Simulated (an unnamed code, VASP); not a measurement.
**Cross-check of Hf32SiO63 (Si_O) between VASP and the unnamed code**

Aim: how closely do two programs agree when they are given the same cell, functional and k mesh? The cell is taken from a series of runs on this material, whose earlier steps may have relaxed, scaled, displaced or heated it; both programs get it as it stands.

Calculated with the unnamed code; plane waves, with VASP 6.6.1 beside it; r2SCAN.

## 1. Starting point

The cell holds 96 atoms: 32 Hf, 63 O and 1 Si. Its edges and angles: a = 10.229 Å, b = 10.363 Å, c = 10.593 Å, α = 90.0°, β = 99.5°, γ = 90.0°. It derives from HfO2 (HfO2 (P2_1/c)). Nearest the centre at fractional (0.535, 0.583, 0.422): Si96 at 1.03 Å, Hf32 at 2.12 Å, Hf25 at 2.28 Å, Hf2 at 2.30 Å, O46 at 2.58 Å, O90 at 2.60 Å, O55 at 2.74 Å, O92 at 2.75 Å.

## 2. VASP: single point, r2SCAN

With cell and atoms fixed, the geometry can't cause a difference; cores, projectors, grids and the points listed under the comparison can.

Lines of VASP's logs that name or quote its potential files are left out.

Contents of INCAR:

```
SYSTEM = Hf32SiO63
PREC = Accurate
ENCUT = 580
EDIFF = 1E-06
NELM = 120
ISMEAR = -1
SIGMA = 0.01
LREAL = Auto
ALGO = Normal
METAGGA = R2SCAN
LASPH = .TRUE.
NBANDS = 418
LORBIT = 11
LWAVE = .FALSE.
LCHARG = .FALSE.
ISIF = 2
ISYM = 0
GGA_COMPAT = .FALSE.
EFERMI = MIDGAP
LMIXTAU = .TRUE.
```

Contents of POSCAR:

```
Hf32SiO63
1.0
   10.2294504898      0.0000000000      0.0087819208
    0.0000000000     10.3626286749      0.0000000000
   -1.7504376039      0.0000000000     10.4476751421
Hf O Si
32 63 1
Direct
    0.1355412765      0.2265826892      0.3543921874
    0.3350348718      0.4771032674      0.3963395322
    0.3614735295      0.2696686181      0.1493547288
[... 3 atom lines left out ...]
    0.3611121324      0.2706858068      0.6460052654
[... 1 atom line left out ...]
    0.1334032742      0.7311775196      0.3535455919
    0.3629998384      0.9760935843      0.3960066534
    0.3689193256      0.7707156543      0.1470049413
    0.1370643017      0.5231992116      0.1036516608
[... 2 atom lines left out ...]
    0.3612752040      0.7699787953      0.6470765562
    0.1328620915      0.5207280575      0.6070468830
    0.6350426491      0.2265137040      0.3562439343
    0.8538687313      0.4823831541      0.3952603443
[... 4 atom lines left out ...]
    0.8622660371      0.2706914894      0.6476567755
    0.6382079246      0.0203923098      0.6058669233
    0.6564211494      0.7433268832      0.3493693968
[... 2 atom lines left out ...]
    0.6336979465      0.5236747388      0.1117672464
    0.6376884671      0.7275864200      0.8564481156
[... 1 atom line left out ...]
    0.8626192158      0.7729127064      0.6487242683
    0.6342263953      0.5196471079      0.6033696354
    0.2127768633      0.3614101582      0.4973648180
[... 2 atom lines left out ...]
    0.2178660798      0.3782553058      0.2401765854
[... 1 atom line left out ...]
    0.4633531844      0.4146023029      0.0772486951
    0.4488822026      0.3065994057      0.3411621472
[... 6 atom lines left out ...]
    0.4561004433      0.4242701284      0.5815764461
[... 2 atom lines left out ...]
    0.2246550161      0.8692499130      0.4906805996
    0.2677553404      0.6223512237      0.2612885125
    0.2789869568      0.6290286552      0.0128879508
    0.2272360137      0.8784112096      0.2412114589
[... 2 atom lines left out ...]
    0.4691918869      0.8262386237      0.3311873427
[... 2 atom lines left out ...]
    0.2760457030      0.6220395428      0.7622347679
    0.2725351976      0.6271662890      0.5122424153
[... 2 atom lines left out ...]
    0.4640969739      0.9180783777      0.5812043589
[... 2 atom lines left out ...]
    0.7255670383      0.3633387815      0.4944743176
[... 2 atom lines left out ...]
    0.7294885296      0.3747939238      0.2386713398
[... 7 atom lines left out ...]
    0.7227286745      0.3796568255      0.7400260394
    0.5367805286      0.1708248214      0.6681437989
    0.9599746766      0.4212145081      0.5810363588
[... 2 atom lines left out ...]
    0.7287796265      0.8754896509      0.4928288343
    0.7939102151      0.6293387451      0.2569377321
[... 1 atom line left out ...]
    0.7295099414      0.8871883189      0.2375352710
    0.5522786462      0.6989089112      0.1445915746
[... 3 atom lines left out ...]
    0.7760613600      0.6225399926      0.7613208248
    0.7812411935      0.6351686240      0.5142348541
    0.7239454494      0.8798159767      0.7409857542
    0.5356280557      0.6699787156      0.6673774421
[... 3 atom lines left out ...]
    0.5519885649      0.5286512429      0.3455121713
```

Contents of KPOINTS:

```
Points of the shifted mesh
8
Reciprocal
 0.2500000000  0.2500000000  0.2500000000 1
 0.2500000000  0.2500000000  0.7500000000 1
 0.2500000000  0.7500000000  0.2500000000 1
 0.2500000000  0.7500000000  0.7500000000 1
 0.7500000000  0.2500000000  0.2500000000 1
 0.7500000000  0.2500000000  0.7500000000 1
 0.7500000000  0.7500000000  0.2500000000 1
 0.7500000000  0.7500000000  0.7500000000 1
```

PAW data sets: Hf_pv, O and Si (PBE family, release 64).

Run with:

```console
> export OMP_NUM_THREADS=3
> mpirun -np 1 vasp_std
```

The log of the run:

```text
[banner, memory and clock lines left out]
running    1 mpi-ranks, on    1 nodes
[...]
Offloading initialized ...    1 GPUs detected
[...]
|                                                                             |
|               ----> ADVICE to this user running VASP <----                  |
|                                                                             |
|     You enforced a specific xc type in the INCAR file but a different       |
|     [... a line on the potential file left out ...]
|     I HOPE YOU KNOW WHAT YOU ARE DOING!                                     |
|                                                                             |

 LDA part: xc-table for (None), standard interpolation
 POSCAR, INCAR and KPOINTS ok, starting setup
[...]
entering main loop
       N       E                     dE             d eps       ncg     rms          rms(c)
DAV:   1     0.404518478638E+04    0.40452E+04   -0.43407E+05  6688   0.188E+03
DAV:   2    -0.210760017410E+04   -0.61528E+04   -0.59317E+04  7944   0.483E+02
DAV:   3    -0.255566451734E+04   -0.44806E+03   -0.44514E+03  7720   0.113E+02
DAV:   4    -0.256549568640E+04   -0.98312E+01   -0.97915E+01  7736   0.176E+01
[...]
DAV:  17    -0.219260135252E+04    0.59981E-05   -0.98251E-06  7456   0.627E-03    0.312E-02
DAV:  18    -0.219260135125E+04    0.12773E-05   -0.23201E-06  4288   0.310E-03    0.160E-02
DAV:  19    -0.219260135038E+04    0.86736E-06   -0.13635E-06  4136   0.221E-03
   1 F= -.21926014E+04 E0= -.21926014E+04  d E =-.298687E-13
```

Parts of OUTCAR (step 2):

```text
  FREE ENERGIE OF THE ION-ELECTRON SYSTEM (eV)
  ---------------------------------------------------
  free  energy   TOTEN  =     -2192.6013503803 eV

  energy  without entropy=    -2192.6013503803  energy(sigma->0) =    -2192.60135038
```

Harder data sets than Hf_pv exist (the GW ones), and pressures, volumes and forces can shift noticeably with them.

## 3. The unnamed code: single point, r2SCAN

The unnamed code runs on its PAW soft_1 files.

The same cell, functional, mesh and smearing now go to the unnamed code.

Contents of input.yaml:

```yaml
crystal:
  checkpoint: "../qm1_M1.relax.run"
  host: checkpoint
basis:
  ecutwfc: 500
  xc_grid: 2
hamiltonian:
  xc: r2scan
  pseudopotentials: { kind: paw, paw: { folder: soft_1 } }
kpoints:
  mp_grid: { grid: [2, 2, 2], shift: [0.5, 0.5, 0.5] }
scf:
  occupations: { method: fermi_dirac, width: 0.01 }
  max_iter: 100
output:
  forces: true
  eigenvalues: true
  charged_corrections: { defect_position: [0.534971, 0.583262, 0.422132] }
checkpoint:
  read: "../qm1_M1.relax.run"
  write: "../qm1_M1.point_neutral.run"
  compress: false
  write_wavefunctions: false
  write_every: 100000
```

Run with:

```console
> dft run input.yaml --threads 32 --pin off --max-ram 56524MiB --backend cuda --events-out ev --progress --plain --runs-dir out --max-vram 78GiB
```

The log of the run:

```text
Warning: checkpoint.read: spin treatment differs: saved collinear, current unpolarized; the saved charge density seeds this run and the saved magnetisation is not carried: this deck is unpolarised; th [...]
checkpoint.read: the saved state was converged at a total charge of -1 e, and this run's is 0 e: a saved density that it takes is scaled to its electron count
crystal.checkpoint: the structure is that of <dir>, a `relax` run, at its step 11: its result, under r2scan at a charge of -1 e; 96 atoms read, 0 with a starting moment; this deck's charge is 0 e; cry [...]
Engine: dft, aarch64-unknown-linux-gnu
[...]
Pseudopotential: Hf, paw, valence charge 26, recommended cutoff 500 eV (meta_gga), soft_1/Hf.paw
Pseudopotential: O, paw, valence charge 6, recommended cutoff 500 eV (meta_gga), soft_1/O.paw
Pseudopotential: Si, paw, valence charge 4, recommended cutoff 500 eV (meta_gga), soft_1/Si.paw
Functional definition: r2SCAN
[...]
Functional: x = r2scan, c = r2scan; τ floored in thin density (d = 2e-4 eV/Å³)
[...]
SCF iter   1: F=—  HF=-540130.902983 eV  |F-HF|=—  |Δ(HF+E_count)|=         —  Δρ=7.57e-3  dr2=2.05e0  dr2_τ=1.80e-2  ethr=1.68e-4  ⟨swp⟩=3.0  Hψ=13516  notcnv=0
preconditioner: auto → Resta (q_TF=auto, 2.770 Å⁻¹)  ε∞=5.0  [insulator: Δε(μ)=0.705 eV  Ē_g=18.950 eV  σ=0.010 eV  W_gap=1.00  n_scr=414 (ndim 8)  ℏωp=37.8 eV  f_vac=0.073  D(μ)=0.00/eV (n_scr^D=0)   [...]
SCF iter   2: F=—  HF=-540130.482631 eV  |F-HF|=—  |Δ(HF+E_count)|=   4.20e-1  Δρ=3.91e-3  dr2=5.22e-1  dr2_τ=5.82e-3  ethr=1.68e-4  ⟨swp⟩=5.0  Hψ=4684  notcnv=0
[...]
SCF iter   4: F=—  HF=-540130.360114 eV  |F-HF|=—  |Δ(HF+E_count)|=   3.43e-2  Δρ=1.00e-3  dr2=1.03e-2  dr2_τ=5.10e-4  ethr=3.44e-6  ⟨swp⟩=3.5  Hψ=4915  notcnv=0  defer=366
[...]
SCF 1 converged in 12 iterations: F = -540130.362465 eV  dr2 = 1.48e-8
[...]
SCF converged after 12 iterations
[...]
```

The job ended after 5.8 s (1 × NVIDIA GB200 (shared by up to 2 runs) with 32 threads of Arm Neoverse V2, shared host; peak memory 1.8 GiB).

In the SCF lines HF is the Harris–Foulkes energy and dr2 the Hartree energy of the density residual, in eV; the loop may stop once dr2 is under the threshold and the program's other checks hold. Hψ counts applications of the Hamiltonian.

## 4. Differences

Known differences besides the potentials themselves: VASP keeps PBE cores, the unnamed code makes them for the functional; the data sets hold 1214 valence electrons in the unnamed code (on its PAW soft_1 files) and 702 in VASP; the cutoff is 500 eV in the unnamed code and 580 eV in VASP (PREC = Accurate, projectors in real space). Total energies have different zeros and are not compared.

The two programs side by side:

| quantity | unnamed code | VASP | difference |
| --- | --- | --- | --- |
| gap on the k mesh (eV) | 0.619 | 0.624 | -0.006 |

Forces on 8 of the 96 atoms, those with the largest forces and the largest differences (eV/Å; atoms numbered as in POSCAR):

| atom | unnamed code x, y, z | VASP x, y, z |
| --- | --- | --- |
| Hf2 | -1.449, -0.355, 0.206 | -1.549, -0.410, 0.246 |
| Hf17 | 0.346, -1.130, -0.196 | 0.290, -1.204, -0.261 |
| Hf18 | 1.308, -0.030, 0.075 | 1.402, -0.041, 0.116 |
| Hf25 | 1.050, 1.393, 0.003 | 1.106, 1.505, -0.059 |
| Hf32 | 0.180, 0.323, 1.724 | 0.136, 0.322, 1.804 |
| O65 | -1.027, 1.119, -1.004 | -0.991, 1.115, -1.028 |
| O85 | -0.074, -0.249, 0.771 | -0.144, -0.333, 0.829 |
| Si96 | -0.412, -1.361, -0.914 | -0.406, -1.350, -0.919 |

The forces differ by 42 meV/Å r.m.s., which is 12.2 % of the r.m.s. force of 0.342 eV/Å (both taken over all components). A gap on the mesh is an upper bound, since the band edges may lie between its points; neither run holds spin-orbit coupling, which can move the band edges of a compound of Hf.

## 5. What came out

```yaml
r_m_s_force_difference_single_point_r2scan: 12 % of the r.m.s. force
```

The r.m.s. force difference is 12 % of the r.m.s. force (single point, r2SCAN), beyond the 3 % picked in this series as the mark of a large difference. The data sets hold unlike numbers of valence electrons (1214 in the unnamed code and 702 in VASP), so part of the differences may come from the potentials. What causes the difference of the single point, r2SCAN pair stays open here. Such differences can come from data sets, numerical settings and the points named under the comparisons, not from the functional's error against experiment.

[Lines on the potential files, build, host, timing and source positions are cut from VASP's logs without a mark.]

[Logs are printed without paths, hosts, clocks, repeated set-up lines and the standing remarks that a program may print on its own settings, such as how far it seeks lower states.]

[Hosts, paths, dates, database ids (printed as entryN), source tags and the programs' standing remarks are cut or masked in the printed files.]

[VASP runs that did not converge can be left out without a line of their own.]
